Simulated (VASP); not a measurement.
**Sr2NiWO6: what each functional gives, and what it costs**

How does the gap of Sr2NiWO6 depend on the functional? The levels: LDA, PBEsol, r2SCAN, TB-mBJ, AM05, LAK, HSE06, PBEsol + SOC and TB-mBJ + SOC. The start is a cell from a database of measured crystal structures.

Method: LDA, spin-polarised from a ferromagnetic start (one magnetic atom a cell); plane waves and PAW (Sr_sv, Ni, W, O), in the first sound run; inputs show where later runs differ, in VASP 6.6.1.

Most raw output is cut from this account.

## 1. Set-up

It takes space group I4/m (No. 87, tetragonal). The conventional cell has a = 5.557 Å, b = 5.557 Å, c = 7.913 Å, α = 90.00°, β = 90.00°, γ = 90.00°. Sr has 12 O at 2.62 to 2.97 Å nearest. Nearest to Ni lie 6 O at 2.02 to 2.04 Å. Nearest to W lie 6 O at 1.92 to 1.94 Å. Nearest to O lie 1 W at 1.92 Å and 1 Ni at 2.04 Å and 4 Sr at 2.62 to 2.97 Å. Nearest to O lie 1 W at 1.94 Å and 1 Ni at 2.02 Å and 4 Sr at 2.78 Å. Farther neighbours and most contacts between anions are not listed.

Coordinates:

```cif
data_structure
_symmetry_space_group_name_H-M 'P 1'
_symmetry_Int_Tables_number 1
_cell_length_a 5.5763
_cell_length_b 5.5763
_cell_length_c 5.5763
_cell_angle_alpha 120.228
_cell_angle_beta 120.228
_cell_angle_gamma 89.606
_cell_volume 122.18
loop_
_atom_site_label
_atom_site_type_symbol
_atom_site_fract_x
_atom_site_fract_y
_atom_site_fract_z
_atom_site_occupancy
Sr1 Sr 0.75000 0.25000 0.50000 1
Sr2 Sr 0.25000 0.75000 0.50000 1
Ni3 Ni 0.00000 0.00000 0.00000 1
W4 W 0.50000 0.50000 0.00000 1
O5 O 0.22700 0.28900 0.51600 1
O6 O 0.28900 0.77300 0.06200 1
O7 O 0.77300 0.71100 0.48400 1
O8 O 0.71100 0.22700 0.93800 1
O9 O 0.25500 0.25500 0.00000 1
O10 O 0.74500 0.74500 0.00000 1
```

## 2. Bands with LDA, k 4×4×4

The mesh alone shows little of the dispersion and can miss band extrema, so KPOINTS_OPT adds a path through the symmetry points after the self-consistent cycle. LDA, the lowest rung, knows the local density alone.

Input file INCAR:

```
SYSTEM = Sr2NiWO6
PREC = Accurate
ENCUT = 520
EDIFF = 1E-06
NELM = 100
ISMEAR = 0
SIGMA = 0.02
LREAL = .FALSE.
ALGO = Normal
GGA = CA
NBANDS = 66
ISPIN = 2
MAGMOM = 0 0 1 0 0 0 0 0 0 0
LASPH = .TRUE.
LMAXMIX = 4
LORBIT = 11
LWAVE = .FALSE.
LCHARG = .FALSE.
KPAR = 8
```

Input file POSCAR:

```
Sr2NiWO6
1.0
   -2.7785500000      2.7785500000      3.9565500000
    2.7785500000     -2.7785500000      3.9565500000
    2.7785500000      2.7785500000     -3.9565500000
Sr Ni W O
2 1 1 6
Direct
    0.7500000000      0.2500000000      0.5000000000
    0.2500000000      0.7500000000      0.5000000000
    0.0000000000      0.0000000000      0.0000000000
    0.5000000000      0.5000000000      0.0000000000
    0.2270000000      0.2890000000      0.5160000000
    0.2890000000      0.7730000000      0.0620000000
    0.7730000000      0.7110000000      0.4840000000
    0.7110000000      0.2270000000      0.9380000000
    0.2550000000      0.2550000000      0.0000000000
    0.7450000000      0.7450000000      0.0000000000
```

Input file KPOINTS:

```
Automatic mesh
0
Gamma
4 4 4
0 0 0
```

Input file KPOINTS_OPT:

```
Line mode
12
Line-mode
Reciprocal
  0.00000000   0.00000000   0.00000000 GAMMA
  0.00000000   0.00000000   0.50000000 X

  0.00000000   0.00000000   0.50000000 X
 -0.24658867   0.24658867   0.50000000 Y

 -0.24658867   0.24658867   0.50000000 Y
 -0.37329434   0.37329434   0.37329434 S

 -0.37329434   0.37329434   0.37329434 S
  0.00000000   0.00000000   0.00000000 GAMMA

  0.00000000   0.00000000   0.00000000 GAMMA
  0.50000000   0.50000000  -0.50000000 Z

  0.50000000   0.50000000  -0.50000000 Z
  0.37329434   0.62670566  -0.37329434 S1

  0.37329434   0.62670566  -0.37329434 S1
  0.00000000   0.50000000   0.00000000 N

  0.00000000   0.50000000   0.00000000 N
  0.25000000   0.25000000   0.25000000 P

  0.25000000   0.25000000   0.25000000 P
  0.50000000   0.50000000  -0.24658867 Y1

  0.50000000   0.50000000  -0.24658867 Y1
  0.50000000   0.50000000  -0.50000000 Z

  0.00000000   0.00000000   0.50000000 X
  0.25000000   0.25000000   0.25000000 P
```

The projector-augmented-wave data sets are Sr_sv, Ni, W and O (PBE family, release 64).

The run is started by

```sh
$ mpirun -np 8 vasp_std
```

It took 2.8 min on 8 MPI ranks of Intel Xeon 6975P-C (Granite Rapids), shared host; peak memory 4 GiB.

The cell holds one magnetic atom, so no antiferromagnetic order fits into it. Experiment finds antiferromagnetic order in this phase (below 56 K, arxiv:2303.14370), so this ferromagnetic run describes another state. Spin-orbit coupling is off here; with elements this heavy it splits and shifts levels by tenths of an eV or more. The valence top and the conduction bottom belong to opposite spins. The PAW data sets were made with PBE, though LDA sets exist; this is a small mismatch. At this level the cell is under a tension of 6.6 GPa, so at these settings it is away from equilibrium. The data set W keeps the semicore shell frozen, which is cheaper and a little less accurate.

Numbers from this step:

* SCF cycles: 25
* electrons: 72
* bands: 66
* irreducible k-points: 14
* symmetry operations: 8
* free energy (TOTEN): -82.9022 eV
* Fermi energy: 4.340 eV
* pressure: -6.581 GPa
* moment of the cell, from the last line of the log: 2.000 μB
* metallic: no
* least gap on mesh and path: 0.3554 eV
* least direct gap on mesh and path: 0.5579 eV
* valence top at k: 0, 0.5, 0
* conduction bottom at k: 0.5, 0.5, 0.5
* least direct gap at k: 0.5, 0.5, -0.5

Spin up. Electronic bands along the path, in eV, zero at the valence-band top; v1 is the highest filled band, c1 the lowest empty one:

| point | v4 | v3 | v2 | v1 | c1 | c2 | c3 | c4 |
| --- | --- | --- | --- | --- | --- | --- | --- | --- |
| Γ | -1.46 | -1.45 | -1.45 | -1.18 | 1.90 | 1.90 | 2.04 | 3.94 |
| 0.45 of the way | -1.43 | -1.28 | -1.22 | -0.50 | 1.81 | 2.11 | 2.21 | 4.69 |
| X | -1.44 | -1.23 | -1.04 | -0.78 | 1.72 | 2.53 | 2.54 | 5.21 |
| 0.45 of the way | -1.26 | -1.12 | -1.04 | -0.73 | 1.77 | 2.42 | 2.54 | 5.36 |
| Y | -1.32 | -1.06 | -1.04 | -0.56 | 2.01 | 2.10 | 2.54 | 5.63 |
| 0.45 of the way | -1.21 | -1.05 | -0.98 | -0.58 | 1.97 | 2.17 | 2.52 | 5.55 |
| S | -1.13 | -1.09 | -0.87 | -0.66 | 1.89 | 2.34 | 2.42 | 5.50 |
| 0.45 of the way | -1.40 | -1.35 | -0.90 | -0.18 | 1.95 | 2.04 | 2.07 | 5.18 |
| Γ | -1.46 | -1.45 | -1.45 | -1.18 | 1.90 | 1.90 | 2.04 | 3.94 |
| 0.45 of the way | -1.46 | -1.31 | -1.31 | -0.35 | 1.94 | 2.11 | 2.11 | 4.61 |
| Z | -1.46 | -1.03 | -1.03 | -0.95 | 1.82 | 2.56 | 2.56 | 5.05 |
| 0.45 of the way | -1.20 | -1.05 | -1.04 | -0.93 | 1.84 | 2.51 | 2.52 | 5.16 |
| S1 | -1.13 | -1.09 | -0.87 | -0.66 | 1.89 | 2.34 | 2.42 | 5.50 |
| 0.55 of the way | -1.31 | -1.24 | -0.33 | -0.23 | 1.93 | 2.06 | 2.16 | 5.89 |
| N | -1.42 | -1.36 | -0.10 | 0.00 | 1.83 | 1.93 | 2.09 | 5.86 |
| 0.45 of the way | -1.39 | -1.21 | -0.46 | -0.20 | 1.94 | 1.99 | 2.30 | 6.03 |
| P | -1.33 | -1.33 | -0.79 | -0.55 | 2.04 | 2.04 | 2.57 | 5.81 |
| 0.45 of the way | -1.25 | -1.13 | -0.78 | -0.59 | 1.81 | 2.35 | 2.45 | 5.63 |
| Y1 | -1.32 | -1.06 | -1.04 | -0.56 | 2.01 | 2.10 | 2.54 | 5.63 |
| 0.45 of the way | -1.12 | -1.11 | -1.04 | -0.79 | 1.89 | 2.34 | 2.55 | 5.33 |
| Z | -1.46 | -1.03 | -1.03 | -0.95 | 1.82 | 2.56 | 2.56 | 5.05 |
| jump to X | -1.44 | -1.23 | -1.04 | -0.78 | 1.72 | 2.53 | 2.54 | 5.21 |
| 0.45 of the way | -1.37 | -1.10 | -0.91 | -0.77 | 1.78 | 2.40 | 2.55 | 5.42 |
| P | -1.33 | -1.33 | -0.79 | -0.55 | 2.04 | 2.04 | 2.57 | 5.81 |

Of the projections kept (Sr, Ni, W, O), the largest for each band there; the rest of the weight can lie on other orbitals:

| point | v4 | v3 | v2 | v1 | c1 | c2 | c3 | c4 |
| --- | --- | --- | --- | --- | --- | --- | --- | --- |
| Γ | Ni 0.76 | O 0.89 | O 0.89 | Ni 0.61 | W 0.65 | W 0.65 | W 0.65 | Sr 0.92 |
| X | Ni 0.77 | Ni 0.75 | Ni 0.68 | Ni 0.63 | W 0.74 | W 0.66 | W 0.67 | W 0.47 |
| Y | Ni 0.64 | Ni 0.67 | Ni 0.69 | Ni 0.59 | W 0.72 | W 0.70 | W 0.67 | W 0.44 |
| S | Ni 0.68 | Ni 0.68 | Ni 0.67 | Ni 0.57 | W 0.73 | W 0.69 | W 0.68 | W 0.45 |
| Γ | Ni 0.76 | O 0.89 | O 0.89 | Ni 0.61 | W 0.65 | W 0.65 | W 0.65 | Sr 0.92 |
| Z | Ni 0.76 | Ni 0.68 | Ni 0.68 | Ni 0.66 | W 0.73 | W 0.67 | W 0.67 | W 0.48 |

Spin down. The electronic bands at the labelled points (eV, zero at the valence-band top; v1 is the highest filled band, c1 the lowest empty one):

| point | v4 | v3 | v2 | v1 | c1 | c2 | c3 | c4 |
| --- | --- | --- | --- | --- | --- | --- | --- | --- |
| Γ | -1.57 | -1.15 | -1.05 | -1.05 | 0.36 | 0.55 | 2.05 | 2.05 |
| 0.45 of the way | -1.47 | -1.12 | -0.53 | -0.51 | 0.49 | 1.09 | 1.96 | 2.18 |
| X | -1.49 | -1.12 | -0.28 | -0.21 | 0.50 | 0.82 | 1.85 | 2.58 |
| 0.45 of the way | -1.58 | -0.90 | -0.31 | -0.21 | 0.65 | 0.88 | 1.87 | 2.48 |
| Y | -1.98 | -0.51 | -0.50 | -0.21 | 0.70 | 1.03 | 2.07 | 2.19 |
| 0.45 of the way | -1.82 | -0.64 | -0.38 | -0.22 | 0.75 | 1.01 | 2.07 | 2.21 |
| S | -1.71 | -0.72 | -0.29 | -0.26 | 0.88 | 0.89 | 2.01 | 2.38 |
| 0.45 of the way | -1.73 | -0.62 | -0.57 | -0.55 | 0.81 | 1.33 | 2.03 | 2.11 |
| Γ | -1.57 | -1.15 | -1.05 | -1.05 | 0.36 | 0.55 | 2.05 | 2.05 |
| 0.45 of the way | -1.67 | -1.13 | -0.52 | -0.52 | 0.36 | 1.22 | 2.12 | 2.18 |
| Z | -1.59 | -1.10 | -0.20 | -0.20 | 0.36 | 0.83 | 2.00 | 2.60 |
| 0.45 of the way | -1.61 | -0.98 | -0.22 | -0.21 | 0.49 | 0.84 | 2.00 | 2.55 |
| S1 | -1.71 | -0.72 | -0.29 | -0.26 | 0.88 | 0.89 | 2.01 | 2.38 |
| 0.55 of the way | -1.87 | -0.56 | -0.44 | -0.38 | 1.25 | 1.28 | 1.99 | 2.11 |
| N | -1.87 | -0.56 | -0.49 | -0.45 | 1.42 | 1.52 | 1.86 | 1.97 |
| 0.45 of the way | -1.97 | -0.51 | -0.49 | -0.36 | 1.13 | 1.32 | 1.99 | 2.04 |
| P | -2.00 | -0.49 | -0.49 | -0.28 | 0.78 | 1.02 | 2.09 | 2.09 |
| 0.45 of the way | -1.68 | -0.74 | -0.31 | -0.28 | 0.85 | 0.99 | 1.88 | 2.39 |
| Y1 | -1.98 | -0.51 | -0.50 | -0.21 | 0.70 | 1.03 | 2.07 | 2.19 |
| 0.45 of the way | -1.68 | -0.80 | -0.29 | -0.21 | 0.61 | 0.90 | 2.03 | 2.38 |
| Z | -1.59 | -1.10 | -0.20 | -0.20 | 0.36 | 0.83 | 2.00 | 2.60 |
| jump to X | -1.49 | -1.12 | -0.28 | -0.21 | 0.50 | 0.82 | 1.85 | 2.58 |
| 0.45 of the way | -1.57 | -0.90 | -0.28 | -0.26 | 0.69 | 0.86 | 1.88 | 2.44 |
| P | -2.00 | -0.49 | -0.49 | -0.28 | 0.78 | 1.02 | 2.09 | 2.09 |

Of the projections kept (Sr, Ni, W, O), the largest for each band there; the rest of the weight can lie on other orbitals:

| point | v4 | v3 | v2 | v1 | c1 | c2 | c3 | c4 |
| --- | --- | --- | --- | --- | --- | --- | --- | --- |
| Γ | O 0.69 | Ni 0.87 | Ni 0.68 | Ni 0.68 | Ni 0.81 | Ni 0.81 | W 0.60 | W 0.60 |
| X | O 0.94 | Ni 0.85 | Ni 0.81 | Ni 0.79 | Ni 0.81 | Ni 0.80 | W 0.68 | W 0.66 |
| Y | O 0.90 | Ni 0.81 | Ni 0.82 | Ni 0.80 | Ni 0.80 | Ni 0.74 | W 0.71 | W 0.67 |
| S | O 0.96 | Ni 0.86 | Ni 0.80 | Ni 0.80 | Ni 0.79 | Ni 0.72 | W 0.67 | W 0.68 |
| Γ | O 0.69 | Ni 0.87 | Ni 0.68 | Ni 0.68 | Ni 0.81 | Ni 0.81 | W 0.60 | W 0.60 |
| Z | O 0.95 | Ni 0.88 | Ni 0.79 | Ni 0.79 | Ni 0.80 | Ni 0.81 | W 0.64 | W 0.67 |

Spin moment in the PAW sphere by atom:

| atom | spin moment in the PAW sphere (μB) |
| --- | --- |
| Sr1 | 0.00 |
| Sr2 | 0.00 |
| Ni3 | 1.54 |
| W4 | 0.07 |
| O5 | 0.07 |
| O6 | 0.07 |
| O7 | 0.07 |
| O8 | 0.07 |
| O9 | 0.06 |
| O10 | 0.06 |

Force by atom:

| atom | x (eV/Å) | y (eV/Å) | z (eV/Å) | size |
| --- | --- | --- | --- | --- |
| Sr1 | 0.000 | 0.000 | 0.000 | 0.000 |
| Sr2 | 0.000 | 0.000 | 0.000 | 0.000 |
| Ni3 | 0.000 | 0.000 | 0.000 | 0.000 |
| W4 | 0.000 | 0.000 | 0.000 | 0.000 |
| O5 | -0.175 | -0.293 | 0.000 | 0.341 |
| O6 | 0.293 | -0.175 | 0.000 | 0.341 |
| O7 | 0.175 | 0.293 | 0.000 | 0.341 |
| O8 | -0.293 | 0.175 | 0.000 | 0.341 |
| O9 | 0.000 | 0.000 | 0.154 | 0.154 |
| O10 | 0.000 | 0.000 | -0.154 | 0.154 |

The gap is 0.36 eV, between states of opposite spin.

## 3. Bands with PBEsol, k 4×4×4

This step: PBEsol, spin-polarised from a ferromagnetic start (one magnetic atom a cell); plane waves and PAW (Sr_sv, Ni, W, O) (VASP 6.6.1).

PBEsol restores the gradient expansion of exchange and is tuned for the cells of solids.

INCAR, as its differences from that of step 2:

```diff
@@ -9,3 +9,3 @@
 ALGO = Normal
-GGA = CA
+GGA = PS
 NBANDS = 66
```

POSCAR is that of step 2.

KPOINTS is that of step 2.

KPOINTS_OPT is that of step 2.

The run is started by

```sh
$ mpirun -np 8 vasp_std
```

Run time: 2.6 min. Hardware: 8 MPI ranks; peak memory 3.9 GiB; 19 min of CPU time.

The PAW data sets were made with PBE, which is usual practice but a small mismatch for other functionals.

Numbers from this step:

```
SCF cycles                                        : 19
free energy (TOTEN)                               : -78.4423 eV
Fermi energy                                      : 4.494 eV
pressure                                          : -1.773 GPa
moment of the cell, from the last line of the log : 1.999 μB
least gap on mesh and path                        : 0.7195 eV
least direct gap on mesh and path                 : 0.87 eV
valence top at k                                  : 0.5, 0, 0
conduction bottom at k                            : 0.5, 0.5, -0.5
```

Spin up. The electronic bands at the labelled points (eV, zero at the valence-band top; v1 is the highest filled band, c1 the lowest empty one):

| point | v4 | v3 | v2 | v1 | c1 | c2 | c3 | c4 |
| --- | --- | --- | --- | --- | --- | --- | --- | --- |
| Γ | -1.53 | -1.31 | -1.31 | -1.19 | 2.05 | 2.05 | 2.19 | 4.16 |
| 0.45 of the way | -1.39 | -1.17 | -1.16 | -0.52 | 1.97 | 2.27 | 2.37 | 4.91 |
| X | -1.40 | -1.26 | -0.94 | -0.74 | 1.88 | 2.68 | 2.70 | 5.31 |
| 0.45 of the way | -1.27 | -1.12 | -0.95 | -0.72 | 1.93 | 2.57 | 2.70 | 5.47 |
| Y | -1.22 | -1.07 | -0.95 | -0.57 | 2.18 | 2.26 | 2.70 | 5.74 |
| 0.45 of the way | -1.11 | -1.01 | -0.96 | -0.60 | 2.13 | 2.33 | 2.68 | 5.66 |
| S | -1.03 | -0.99 | -0.92 | -0.67 | 2.05 | 2.50 | 2.58 | 5.61 |
| 0.45 of the way | -1.29 | -1.25 | -0.94 | -0.18 | 2.11 | 2.20 | 2.23 | 5.39 |
| Γ | -1.53 | -1.31 | -1.31 | -1.19 | 2.05 | 2.05 | 2.19 | 4.16 |
| 0.45 of the way | -1.53 | -1.21 | -1.21 | -0.36 | 2.09 | 2.26 | 2.26 | 4.83 |
| Z | -1.53 | -0.99 | -0.94 | -0.94 | 1.97 | 2.72 | 2.72 | 5.15 |
| 0.45 of the way | -1.23 | -0.97 | -0.96 | -0.95 | 1.99 | 2.66 | 2.68 | 5.25 |
| S1 | -1.03 | -0.99 | -0.92 | -0.67 | 2.05 | 2.50 | 2.58 | 5.61 |
| 0.55 of the way | -1.22 | -1.14 | -0.35 | -0.23 | 2.09 | 2.22 | 2.32 | 6.07 |
| N | -1.33 | -1.27 | -0.10 | 0.00 | 1.99 | 2.10 | 2.25 | 6.05 |
| 0.45 of the way | -1.30 | -1.11 | -0.47 | -0.20 | 2.10 | 2.15 | 2.46 | 6.17 |
| P | -1.23 | -1.23 | -0.75 | -0.57 | 2.20 | 2.20 | 2.73 | 5.92 |
| 0.45 of the way | -1.21 | -1.03 | -0.78 | -0.60 | 1.97 | 2.51 | 2.61 | 5.74 |
| Y1 | -1.22 | -1.07 | -0.95 | -0.57 | 2.18 | 2.26 | 2.70 | 5.74 |
| 0.45 of the way | -1.14 | -1.02 | -0.94 | -0.82 | 2.05 | 2.50 | 2.71 | 5.43 |
| Z | -1.53 | -0.99 | -0.94 | -0.94 | 1.97 | 2.72 | 2.72 | 5.15 |
| jump to X | -1.40 | -1.26 | -0.94 | -0.74 | 1.88 | 2.68 | 2.70 | 5.31 |
| 0.45 of the way | -1.39 | -1.00 | -0.92 | -0.74 | 1.94 | 2.56 | 2.70 | 5.52 |
| P | -1.23 | -1.23 | -0.75 | -0.57 | 2.20 | 2.20 | 2.73 | 5.92 |

Of the projections kept (Sr, Ni, W, O), the largest for each band there; the rest of the weight can lie on other orbitals:

| point | v4 | v3 | v2 | v1 | c1 | c2 | c3 | c4 |
| --- | --- | --- | --- | --- | --- | --- | --- | --- |
| Γ | Ni 0.75 | O 0.90 | O 0.90 | Ni 0.52 | W 0.65 | W 0.65 | W 0.65 | Sr 0.93 |
| X | O 0.97 | Ni 0.75 | Ni 0.67 | Ni 0.61 | W 0.74 | W 0.66 | W 0.67 | W 0.48 |
| Y | Ni 0.62 | Ni 0.61 | Ni 0.68 | Ni 0.56 | W 0.72 | W 0.70 | W 0.67 | W 0.44 |
| S | Ni 0.67 | Ni 0.66 | Ni 0.65 | Ni 0.53 | W 0.73 | W 0.69 | W 0.68 | W 0.45 |
| Γ | Ni 0.75 | O 0.90 | O 0.90 | Ni 0.52 | W 0.65 | W 0.65 | W 0.65 | Sr 0.93 |
| Z | Ni 0.75 | Ni 0.60 | Ni 0.67 | Ni 0.67 | W 0.73 | W 0.67 | W 0.67 | W 0.48 |

Spin down. Electronic bands along the path, in eV, zero at the valence-band top; v1 is the highest filled band, c1 the lowest empty one:

| point | v4 | v3 | v2 | v1 | c1 | c2 | c3 | c4 |
| --- | --- | --- | --- | --- | --- | --- | --- | --- |
| Γ | -1.45 | -1.10 | -0.97 | -0.97 | 0.73 | 0.92 | 2.19 | 2.19 |
| 0.45 of the way | -1.33 | -1.06 | -0.48 | -0.45 | 0.86 | 1.44 | 2.10 | 2.33 |
| X | -1.35 | -1.07 | -0.22 | -0.15 | 0.87 | 1.19 | 2.00 | 2.73 |
| 0.45 of the way | -1.44 | -0.84 | -0.25 | -0.16 | 1.01 | 1.24 | 2.02 | 2.64 |
| Y | -1.84 | -0.45 | -0.45 | -0.16 | 1.07 | 1.39 | 2.22 | 2.35 |
| 0.45 of the way | -1.67 | -0.59 | -0.33 | -0.17 | 1.12 | 1.36 | 2.23 | 2.37 |
| S | -1.57 | -0.67 | -0.24 | -0.21 | 1.23 | 1.25 | 2.18 | 2.54 |
| 0.45 of the way | -1.59 | -0.56 | -0.51 | -0.51 | 1.17 | 1.68 | 2.18 | 2.27 |
| Γ | -1.45 | -1.10 | -0.97 | -0.97 | 0.73 | 0.92 | 2.19 | 2.19 |
| 0.45 of the way | -1.52 | -1.08 | -0.47 | -0.47 | 0.73 | 1.57 | 2.28 | 2.33 |
| Z | -1.45 | -1.06 | -0.15 | -0.15 | 0.72 | 1.20 | 2.16 | 2.75 |
| 0.45 of the way | -1.47 | -0.92 | -0.17 | -0.16 | 0.85 | 1.21 | 2.16 | 2.70 |
| S1 | -1.57 | -0.67 | -0.24 | -0.21 | 1.23 | 1.25 | 2.18 | 2.54 |
| 0.55 of the way | -1.73 | -0.52 | -0.39 | -0.33 | 1.60 | 1.63 | 2.16 | 2.27 |
| N | -1.72 | -0.52 | -0.45 | -0.40 | 1.78 | 1.88 | 2.02 | 2.12 |
| 0.45 of the way | -1.82 | -0.47 | -0.44 | -0.31 | 1.48 | 1.66 | 2.14 | 2.20 |
| P | -1.86 | -0.44 | -0.44 | -0.22 | 1.14 | 1.37 | 2.24 | 2.24 |
| 0.45 of the way | -1.54 | -0.69 | -0.26 | -0.23 | 1.22 | 1.34 | 2.03 | 2.54 |
| Y1 | -1.84 | -0.45 | -0.45 | -0.16 | 1.07 | 1.39 | 2.22 | 2.35 |
| 0.45 of the way | -1.54 | -0.75 | -0.24 | -0.15 | 0.96 | 1.26 | 2.20 | 2.54 |
| Z | -1.45 | -1.06 | -0.15 | -0.15 | 0.72 | 1.20 | 2.16 | 2.75 |
| jump to X | -1.35 | -1.07 | -0.22 | -0.15 | 0.87 | 1.19 | 2.00 | 2.73 |
| 0.45 of the way | -1.43 | -0.84 | -0.22 | -0.21 | 1.05 | 1.22 | 2.03 | 2.59 |
| P | -1.86 | -0.44 | -0.44 | -0.22 | 1.14 | 1.37 | 2.24 | 2.24 |

Of the projections kept (Sr, Ni, W, O), the largest for each band there; the rest of the weight can lie on other orbitals:

| point | v4 | v3 | v2 | v1 | c1 | c2 | c3 | c4 |
| --- | --- | --- | --- | --- | --- | --- | --- | --- |
| Γ | O 0.61 | Ni 0.88 | Ni 0.63 | Ni 0.63 | Ni 0.81 | Ni 0.82 | W 0.60 | W 0.60 |
| X | O 0.92 | Ni 0.84 | Ni 0.79 | Ni 0.78 | Ni 0.82 | Ni 0.82 | W 0.69 | W 0.66 |
| Y | O 0.89 | Ni 0.80 | Ni 0.81 | Ni 0.79 | Ni 0.80 | Ni 0.75 | W 0.71 | W 0.66 |
| S | O 0.96 | Ni 0.86 | Ni 0.79 | Ni 0.79 | Ni 0.73 | Ni 0.78 | W 0.65 | W 0.68 |
| Γ | O 0.61 | Ni 0.88 | Ni 0.63 | Ni 0.63 | Ni 0.81 | Ni 0.82 | W 0.60 | W 0.60 |
| Z | O 0.95 | Ni 0.89 | Ni 0.78 | Ni 0.78 | Ni 0.79 | Ni 0.82 | W 0.64 | W 0.67 |

Spin moment in the PAW sphere by atom:

| atom | spin moment in the PAW sphere (μB) |
| --- | --- |
| Sr1 | 0.00 |
| Sr2 | 0.00 |
| Ni3 | 1.57 |
| W4 | 0.07 |
| O5 | 0.06 |
| O6 | 0.06 |
| O7 | 0.06 |
| O8 | 0.06 |
| O9 | 0.06 |
| O10 | 0.06 |

Force by atom:

| atom | x (eV/Å) | y (eV/Å) | z (eV/Å) | size |
| --- | --- | --- | --- | --- |
| Sr1 | 0.000 | 0.000 | 0.000 | 0.000 |
| Sr2 | 0.000 | 0.000 | 0.000 | 0.000 |
| Ni3 | 0.000 | 0.000 | 0.000 | 0.000 |
| W4 | 0.000 | 0.000 | 0.000 | 0.000 |
| O5 | -0.155 | -0.266 | 0.000 | 0.308 |
| O6 | 0.266 | -0.155 | 0.000 | 0.308 |
| O7 | 0.155 | 0.266 | 0.000 | 0.308 |
| O8 | -0.266 | 0.155 | 0.000 | 0.308 |
| O9 | 0.000 | 0.000 | 0.201 | 0.201 |
| O10 | 0.000 | 0.000 | -0.201 | 0.201 |

The gap is 0.72 eV, between states of opposite spin. Against LDA that is +0.36 eV; the cost is about the same.

(Part 1 of 3 ends here.)

[Lines on the potential files, build, host, timing and source positions are cut from VASP's logs without a mark.]

[Logs are printed without paths, hosts, clocks, repeated set-up lines and the standing remarks that a program may print on its own settings, such as how far it seeks lower states.]

[Hosts, paths, dates, database ids (printed as entryN), source tags and the programs' standing remarks are cut or masked in the printed files.]

[A measured line is paired with the nearest computed mode of its activity, which favours agreement.]

[In band tables of VASP the shares of atoms and orbitals are scaled to a sum of 1 inside the atoms' spheres.]
